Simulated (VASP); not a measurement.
# Li2Pd (P6/mmm) in VASP: single point with r2SCAN

Aim: the single point of Li2Pd with r2SCAN.

Program: VASP 6.6.1. These are calculated values, not measurements. Logs are shortened: lines on timing, memory, paths and dates and some standing lists are left out, and cuts for length are marked.

**1. The cell of the first run**

The structure is hexagonal, space group P6/mmm (No. 191). The conventional cell has a = 4.191 Å, b = 4.191 Å, c = 2.709 Å, α = 90.00°, β = 90.00°, γ = 120.00°. Li (site symmetry -6m2) has 5 Li at 2.42 to 2.71 Å and 6 Pd at 2.77 Å within 3.2 Å. Within 3.6 Å of Pd (site symmetry 6/mmm) lie 2 Pd at 2.71 Å and 12 Li at 2.77 Å.

**2. Single point, r2SCAN (functional r2SCAN, strained)**

The input, POSCAR:

```
Li2Pd
1.0
    4.1911536358      0.0000000000      0.0000000000
   -2.0955768179      3.6296455198      0.0000000000
    0.0000000000      0.0000000000      2.7089247210
Li Pd
2 1
Direct
    0.3333333333      0.6666666667      0.5000000000
    0.6666666667      0.3333333333      0.5000000000
    0.0000000000      0.0000000000      0.0000000000
```

The input, INCAR.step1:

```
PREC = Accurate
ENCUT = 520
ISMEAR = 0
SIGMA = 0.1
LREAL = False
LASPH = True
NELM = 100
NBANDS = 15
GGA = PE
ALGO = Normal
EDIFF = 1E-4
LWAVE = True
LCHARG = False
```

The input, INCAR.step2:

```
PREC = Accurate
ENCUT = 520
EDIFF = 1E-6
ISMEAR = 0
SIGMA = 0.1
LREAL = False
LASPH = True
NELM = 100
ALGO = Normal
ISIF = 2
LWAVE = False
LCHARG = True
METAGGA = R2SCAN
LMIXTAU = True
LELF = True
LVHAR = True
NBANDS = 15
ISTART = 1
```

The input, KPOINTS:

```
Automatic mesh
0
Gamma
  12 12 16
```

Potentials or basis: VASP PAW PBE potentials, release 64 (Li_sv, Pd).

On the command line:

```sh
$ cat potpaw_PBE.64/Li_sv/POTCAR potpaw_PBE.64/Pd/POTCAR > POTCAR
$ cp INCAR.step1 INCAR
$ mpirun -np 1 vasp_std > vasp.out
$ cp INCAR.step2 INCAR
$ mpirun -np 1 vasp_std > vasp.out
```

OUTCAR:

```text
PREC = Accurate
   ENCUT = 520
   EDIFF = 1E-6
   ISMEAR = 0
   LREAL = False
   LASPH = True
   NELM = 100
   ISIF = 2
   METAGGA = R2SCAN
   ISTART = 1

 ion  position               nearest neighbor table
   1  0.333  0.667  0.500-   2 2.42   2 2.42   2 2.42   3 2.77   3 2.77   3 2.77   3 2.77   3 2.77
                             3 2.77
   2  0.667  0.333  0.500-   1 2.42   1 2.42   1 2.42   3 2.77   3 2.77   3 2.77   3 2.77   3 2.77
                             3 2.77
   3  0.000  0.000  0.000-   1 2.77   2 2.77   1 2.77   2 2.77   2 2.77   2 2.77   1 2.77   1 2.77
                             2 2.77   2 2.77   1 2.77   1 2.77

  LATTYP: Found a hexagonal cell.
 ALAT       =     4.1911536358
 C/A-ratio  =     0.6463434549

  Lattice vectors:

 A1 = (   4.1911536358,   0.0000000000,   0.0000000000)
 A2 = (  -2.0955768179,   3.6296455198,   0.0000000000)
 A3 = (   0.0000000000,   0.0000000000,   2.7089247210)

Analysis of symmetry for initial positions (statically):
=====================================================================
 Subroutine PRICEL returns:
 Original cell was already a primitive cell.

 Routine SETGRP: Setting up the symmetry group for a
 hexagonal supercell.

 Subroutine GETGRP returns: Found 24 space group operations
 (whereof 24 operations were pure point group operations)
 out of a pool of 24 trial point group operations.

The static configuration has the point symmetry D_6h.

Analysis of symmetry for dynamics (positions and initial velocities):
=====================================================================
 Subroutine PRICEL returns:
 Original cell was already a primitive cell.

 Routine SETGRP: Setting up the symmetry group for a
 hexagonal supercell.

 Subroutine GETGRP returns: Found 24 space group operations
 (whereof 24 operations were pure point group operations)
 out of a pool of 24 trial point group operations.

The dynamic configuration has the point symmetry D_6h.

 Subroutine INISYM returns: Found 24 space group operations
 (whereof 24 operations are pure point group operations),
 and found     1 'primitive' translations

----------------------------------------------------------------------------------------

                                     Primitive cell

  volume of cell :      41.2093

  direct lattice vectors                    reciprocal lattice vectors
     4.191153636  0.000000000  0.000000000     0.238597791  0.137754499  0.000000000
    -2.095576818  3.629645520  0.000000000     0.000000000  0.275508998  0.000000000
     0.000000000  0.000000000  2.708924721     0.000000000  0.000000000  0.369150162

  length of vectors
     4.191153636  4.191153636  2.708924721     0.275508998  0.275508998  0.369150162

  position of ions in fractional coordinates (direct lattice)
     0.333333333  0.666666667  0.500000000
     0.666666667  0.333333333  0.500000000
     0.000000000  0.000000000  0.000000000

  ion indices of the primitive-cell ions
   primitive index   ion index
                 1           1
                 2           2
                 3           3

----------------------------------------------------------------------------------------

 KPOINTS: Automatic mesh

Automatic generation of k-mesh.
 Grid dimensions read from file:
 generate k-points for:   12   12   16

 Generating k-lattice:

  Cartesian coordinates                     Fractional coordinates (reciprocal lattice)
     0.019883149  0.011479542  0.000000000     0.083333333 -0.000000000  0.000000000
     0.000000000  0.022959083  0.000000000     0.000000000  0.083333333  0.000000000
     0.000000000  0.000000000  0.023071885     0.000000000  0.000000000  0.062500000

  Length of vectors
     0.022959083  0.022959083  0.023071885

  Shift w.r.t. Gamma in fractional coordinates (k-lattice)
     0.000000000  0.000000000  0.000000000

 Subroutine IBZKPT returns following result:
 ===========================================

 Found    171 irreducible k-points:

 Following reciprocal coordinates:
            Coordinates               Weight
  0.000000  0.000000  0.000000      1.000000
  0.083333  0.000000  0.000000      6.000000
  0.166667 -0.000000  0.000000      6.000000
  0.250000  0.000000  0.000000      6.000000
  0.333333 -0.000000  0.000000      6.000000
  0.416667  0.000000  0.000000      6.000000
[... 16 lines left out ...]
  0.250000  0.000000  0.062500     12.000000
  0.333333 -0.000000  0.062500     12.000000
 [... further k-points ...]
   k-points           NKPTS =    171   k-points in BZ     NKDIM =    171   number of bands    NBANDS=     15
   number of dos      NEDOS =    301   number of ions     NIONS =      3
   total plane-waves  NPLWV =  20480
   dimension x,y,z NGX =    32 NGY =   32 NGZ =   20
   dimension x,y,z NGXF=    64 NGYF=   64 NGZF=   40
   ions per type =               2   1
   NGX,Y,Z   is equivalent  to a cutoff of  12.69, 12.69, 12.27 a.u.
   NGXF,Y,Z  is equivalent  to a cutoff of  25.39, 25.39, 24.55 a.u.
 SYSTEM =  unknown system
   PREC   = accura    normal or accurate (medium, high low for compatibility)
   ISTART =      1    job   : 0-new  1-cont  2-samecut
   ICHARG =      0    charge: 1-file 2-atom 10-const
   ISPIN  =      1    spin polarized calculation?
   LNONCOLLINEAR =      F non collinear calculations
   LSORBIT =      F    spin-orbit coupling
   LASPH  =      T    aspherical Exc in radial PAW
   ENCUT  =  520.0 eV  38.22 Ry    6.18 a.u.   7.79  7.79  5.04*2*pi/ulx,y,z
   NELM   =    100;   NELMIN=  2; NELMDL=  0     # of ELM steps
   EDIFF  = 0.1E-05   stopping-criterion for ELM
   LREAL  =      F    real-space projection
   EDIFFG = 0.1E-04   stopping-criterion for IOM
   NSW    =      0    number of steps for IOM
   IBRION =     -1    ionic relax: 0-MD 1-quasi-New 2-CG
   NFREE  =      0    steps in history (QN), initial steepest desc. (CG)
   ISIF   =      2    stress and relaxation
   ISYM   =      2    0-nonsym 1-usesym 2-fastsym
   POTIM  = 0.5000    time-step for ionic-motion
   TEBEG  =    0.0;   TEEND  =   0.0 temperature during run
   PSTRESS=    0.0 pullay stress
   NELECT =      16.0000    total number of electrons
   NUPDOWN=      -1.0000    fix difference up-down
   EMIN   =  10.00;   EMAX   =-10.00  energy-range for DOS
   EFERMI =   0.00;   METHOD = LEGACY
   ISMEAR =     0;   SIGMA  =   0.10  broadening in eV -4-tet -1-fermi 0-gaus
   EFERMI_NEDOS =   21; number of points for ismear=-14 and -15
   IALGO  =     38    algorithm
   IMIX   =      4    mixing-type and parameters
     AMIX     =   0.40;   BMIX     =  1.00
     AMIX_MAG =   1.60;   BMIX_MAG =  1.00
  volume/ion in A,a.u.               =      13.74        92.70
  Fermi-wavevector in a.u.,A,eV,Ry     =   1.194309  2.256916 19.406985  1.426373
  Thomas-Fermi vector in A             =   2.330302
   LORBIT       =      0    0 simple, 1 ext, 2 COOP (PROOUT), +10 PAW based schemes
   METAGGA = R2SCAN    functional components
   LHFCALC =     F    Hartree Fock is set to
   AEXX    =    0.0000 exact exchange contribution
   IVDW    =     0    specifies the selected vdW correction
   LEPSILON=     F    determine dielectric tensor
   LRPA    =     F    only Hartree local field effects (RPA)
 non-spin polarized calculation
 Gauss-broadening in eV      SIGMA  =   0.10
  energy-cutoff  :      520.00
  volume of cell :       41.21
 maximum number of plane-waves:      1126
 NGX is ok and might be reduce to    32
   NGX = 15   NGY = 15   NGZ = 11

 number of electron      15.9999993 magnetization

 Free energy of the ion-electron system (eV)
  ---------------------------------------------------
  ext. energy  EPLUGINS =         0.00000000
  ---------------------------------------------------
  free energy    TOTEN  =       -28.79519137 eV

  energy without entropy =      -28.79235834  energy(sigma->0) =      -28.79377485

 E-fermi :   4.7254     XC(G=0): -10.6293

 val. band max:        4.7204359558   @ k =   0.2500   0.1667   0.0625
 cond. band min:       4.7433547881   @ k =   0.3333  -0.0000   0.0000
 fundamental gap:      0.0229188322
 Fermi energy:         4.7253701963

 k-point     1 :       0.0000    0.0000    0.0000
  band No.  band energies     occupation
      1     -42.9011      2.00000
      2     -42.8008      2.00000
      3      -0.8317      2.00000
      4       0.7748      2.00000
      5       1.4945      2.00000
      6       1.4945      2.00000
      7       3.4645      2.00000
      8       3.4645      2.00000
      9       9.0579      0.00000
     10       9.0580      0.00000
     11      10.7867      0.00000
     12      10.7871      0.00000
     13      14.7055      0.00000
     14      15.8862      0.00000
     15      17.0533      0.00000

 k-point     2 :       0.0833    0.0000    0.0000
  band No.  band energies     occupation
      1     -42.8996      2.00000
      2     -42.8023      2.00000
      3      -0.7757      2.00000
      4       0.7894      2.00000
      5       1.4925      2.00000
      6       1.5356      2.00000
      7       3.4581      2.00000
      8       3.4632      2.00000
      9       8.3548      0.00000
     10       8.5399      0.00000
     11      11.2817      0.00000
     12      11.4082      0.00000
     13      14.8736      0.00000
     14      16.1577      0.00000
     15      17.1611      0.00000
[... 365 lines left out ...]
      3      -0.2918      2.00000
      4       0.9807      2.00000
      5       1.5568      2.00000
      6       1.8597      2.00000
      7       3.2738      2.00000
      8       3.3105      2.00000
      9       6.0619      0.00000
     10       7.0653      0.00000
     11      12.1726      0.00000
     12      13.9885      0.00000
     13      15.9181      0.00000
     14      17.0269      0.00000
     15      18.7434      0.00000

 k-point    24 :       0.3333   -0.0000    0.0625
  band No.  band energies     occupation
      1     -42.8786      2.00000
      2     -42.8210      2.00000
      3      -0.0702      2.00000
      4       1.0819      2.00000
      5       1.7165      2.00000
      6       2.0692      2.00000
      7       3.2302      2.00000
      8       3.2907      2.00000
      9       4.9182      0.00639
     10       6.4144      0.00000
     11      12.2966      0.00000
     12      15.4467      0.00000
     13      16.6585      0.00000
     14      17.7568      0.00000
     15      20.2177      0.00000

 [... further k-points ...]

------------------------ aborting loop because EDIFF is reached ----------------------------------------

  FORCE on cell =-STRESS in cart. coord.  units (eV):
  Direction    XX          YY          ZZ          XY          YZ          ZX
  --------------------------------------------------------------------------------------
  -------------------------------------------------------------------------------------
  Total        0.1101545      0.1101545     -0.5049681      0.0000000     -0.0000000      0.0000000
  in kB        4.2827051      4.2827051    -19.6326882      0.0000000     -0.0000000      0.0000000
  external PRESSURE =      -3.6890926 kB  Pullay stress =       0.0000000 kB

 VOLUME and BASIS-vectors are now :
 -----------------------------------------------------------------------------
  energy-cutoff  :      520.00
  volume of cell :       41.21
      direct lattice vectors                 reciprocal lattice vectors
     4.191153636  0.000000000  0.000000000     0.238597791  0.137754499  0.000000000
    -2.095576818  3.629645520  0.000000000     0.000000000  0.275508998  0.000000000
     0.000000000  0.000000000  2.708924721     0.000000000  0.000000000  0.369150162

 POSITION                                       TOTAL-FORCE (eV/Angst)
 -----------------------------------------------------------------------------------
     -0.00000      2.41976      1.35446         0.000000      0.000000      0.000000
      2.09558      1.20988      1.35446        -0.000000      0.000000      0.000000
      0.00000      0.00000      0.00000        -0.000000      0.000000      0.000000
 -----------------------------------------------------------------------------------
    total drift:                                0.000000     -0.000000     -0.000000

  FREE ENERGIE OF THE ION-ELECTRON SYSTEM (eV)
  ---------------------------------------------------
  free  energy   TOTEN  =       -28.7951913700 eV

  energy  without entropy=      -28.7923583387  energy(sigma->0) =      -28.79377485
```

Wall time 2 min (1 thread of Intel Xeon 6975P-C (Granite Rapids), shared host); peak memory 0.24 GiB.

What came out:

| Quantity | Value |
| --- | --- |
| Free energy | -28.7952 eV |
| Band gap on the k mesh | zero (band 8 reaches 6.17 eV, above the bottom of band 9 at 3.43 eV) |

Levels at points of the mesh, in eV from the Fermi level:
```csv
k point,band 6,band 7,band 8,band 9,band 10,band 11
"(0.00, 0.00, 0.00)",-3.23,-1.26,-1.26,4.33,4.33,6.06
"(0.50, 0.00, 0.00)",-2.00,-1.83,-1.35,-1.28,0.86,7.64
"(0.00, 0.00, 0.50)",-2.36,-2.36,0.76,1.77,7.31,7.31
"(0.50, 0.00, 0.50)",-1.98,-1.29,0.65,1.35,4.03,7.47
```

Caveat: the cell differs from its parent crystal (functional r2SCAN, strained); the cutoff is under 1.25 times the usual one of these potentials, so pressure, stress and relaxed cells hold a basis-set (Pulay) error; the PAW data sets were made with another functional, which shifts forces and pressure a little.
